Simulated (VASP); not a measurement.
## SrTe (rock salt): computed properties

Computed with r2SCAN meta-GGA, VASP's PBE PAW potentials (set 64) (plane waves; VASP 6.6.1).

```
Quantity                                                                                                             Value
-----------------------------------------------  -------------------------------------------------------------------------
space group                                                                                                    Fm-3m (225)
cell                                             a = 6.711 Å, b = 6.711 Å, c = 6.711 Å, α = 90.00°, β = 90.00°, γ = 90.00°
volume per atom                                                                                              37.77 Å³/atom
band gap (over mesh and band path)                                                                                 2.15 eV
smallest direct gap (over mesh and band path)                                                                      2.89 eV
band-edge character without spin-orbit coupling                                                           indirect, Γ to X
band gap with spin-orbit coupling                                                                                  1.88 eV
density                                                                                                         4.73 g/cm³
```

```xyz
2
Lattice="0.0000 3.3553 3.3553 3.3553 0.0000 3.3553 3.3553 3.3553 0.0000" Properties=species:S:1:pos:R:3 pbc="T T T"
Sr     0.0000     0.0000     0.0000
Te     3.3553     3.3553     3.3553
```

Measured: a 6.659 Å (computed value off by +0.8 %), as given by S. C. Rakesh Roshan et al., ACS Applied Energy Materials (2021), arXiv:2110.13857. The calculation is for a static lattice, while the measured a holds thermal and zero-point effects, which are part of the difference.  Unless said otherwise, spin-orbit coupling is left out, though it shifts the bands of the heavy elements here.

The compound is SrTe in the rock salt structure. It was relaxed first. Symmetry was kept, so distortions that lower it aren't found.
